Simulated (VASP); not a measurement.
Input of a VASP 6.6.1 run:

INCAR

```
PREC     = Accurate       # precision mode
ENCUT    = 520            # plane-wave cutoff, eV
EDIFF    = 1E-6           # SCF threshold, eV
ISMEAR   = 0              # smearing method
SIGMA    = 0.1            # smearing width, eV
LREAL    = False          # projectors in reciprocal space
LASPH    = True           # aspherical terms in the spheres
NELM     = 200            # most SCF steps
ALGO     = Normal         # electronic algorithm
ISIF     = 2              # what is computed and relaxed
LWAVE    = False          # write WAVECAR
LCHARG   = False          # write CHGCAR
LMAXMIX  = 4              # l up to which the mixer works
LDAU     = True           # DFT+U
LDAUTYPE = 1            
LDAUL    = 2 -1           # shell
LDAUU    = 4.3 0          # U, eV
LDAUJ    = 0.52 0       
LDAUPRINT= 1            
GGA      = PE             # functional
NBANDS   = 36             # bands
ISYM     = 0            
GGA_COMPAT= False
```

KPOINTS

```
Automatic mesh
0
Gamma
  7 4 1
```

File POSCAR:

```
NbAs
1.0
   -1.7258500000      1.7258500000      5.8400000000
    1.7258500000     -1.7258500000      5.8400000000
    1.7258500000      1.7258500000     -5.8400000000
Nb As
2 2
Direct
    0.7500000000      0.7500000000      0.0000000000
    0.5000000000      0.0000000000      0.5000000000
    0.1660000000      0.1660000000      0.0000000000
    0.9160000000      0.4160000000      0.5000000000
```

Potentials or basis: VASP PAW PBE potentials, release 64 (Nb_sv, As_d).

Command:

```sh
$ cat potpaw_PBE.64/Nb_sv/POTCAR potpaw_PBE.64/As_d/POTCAR > POTCAR
$ mpirun -np 1 vasp_std > vasp.out
```

What does it give for the band gap on the k mesh?

0.30 eV.

Estimate the pressure.

8.8 GPa.

What does it give for the largest force?

0.528 eV/Å.

Stress tensor (GPa, compression positive):
```
 6.19  0.66 -0.35
 0.66  6.32 -0.20
-0.35 -0.20 13.94
```

Caveat: the k points lie up to 1.01 Å⁻¹ apart, too coarse for converged energies, forces and pressures; the U is typed as a test and isn't derived for this compound. A k mesh can miss the band edges.

The PBE+U single point behind this (4 atoms in its input) took 2.5 min of wall time on one MPI rank of AMD EPYC 7R43 (Zen 3). The host was shared with other jobs, which can slow a run.
